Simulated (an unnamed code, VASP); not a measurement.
## One calculation of Li2Pt, two programs

```
Li Pt
1.0
     4.19991    0.00000    0.00000
    -2.09995    3.63723    0.00000
     0.00000    0.00000    2.66984
Li Pt
2 1
Direct
  0.33333 0.66667 0.50000
  0.66667 0.33333 0.50000
  0.00000 0.00000 0.00000
```

Change from the starting cell: volume scaled by 1.01, crystal datasets.

Alike in both runs: task electric field gradients; functional LDA; k mesh 9 × 9 × 12; occupations fermi-dirac, width 0.03 eV; no spin polarisation.

|  | VASP | unnamed code |
| --- | --- | --- |
| version | VASP 6.6.1 | unnamed code |
| potentials or method | VASP PAW LDA potentials, release 64 (Li_sv, Pt), cutoff 520 eV | all-electron PAW with datasets made for the crystal, scalar-relativistic |

```csv
,VASP,unnamed code,unnamed code less VASP
Vzz of the field gradient on the site that differs most (V/Å²),-304.3,-235.5,+68.71
```

The unnamed code ran all-electron here, so the differences hold the error of VASP's frozen core and of both bases. The unnamed code warned: «gradients_without_spin_orbit».

 Spin-orbit coupling is left out, which matters for the levels of Pt.

How long it took:

- unnamed code: 12 s of wall time on 1 thread of an Arm Neoverse V1, started by `dft run input.yaml --threads 1 --pin off --max-ram 4096MiB --backend cpu --events-out ev --progress --plain --runs-dir out`.

Each run was timed once on a host shared with other jobs, which can slow it. A run may also have computed things that aren't shown. The unnamed code was a development build. These times show the scale of the cost.
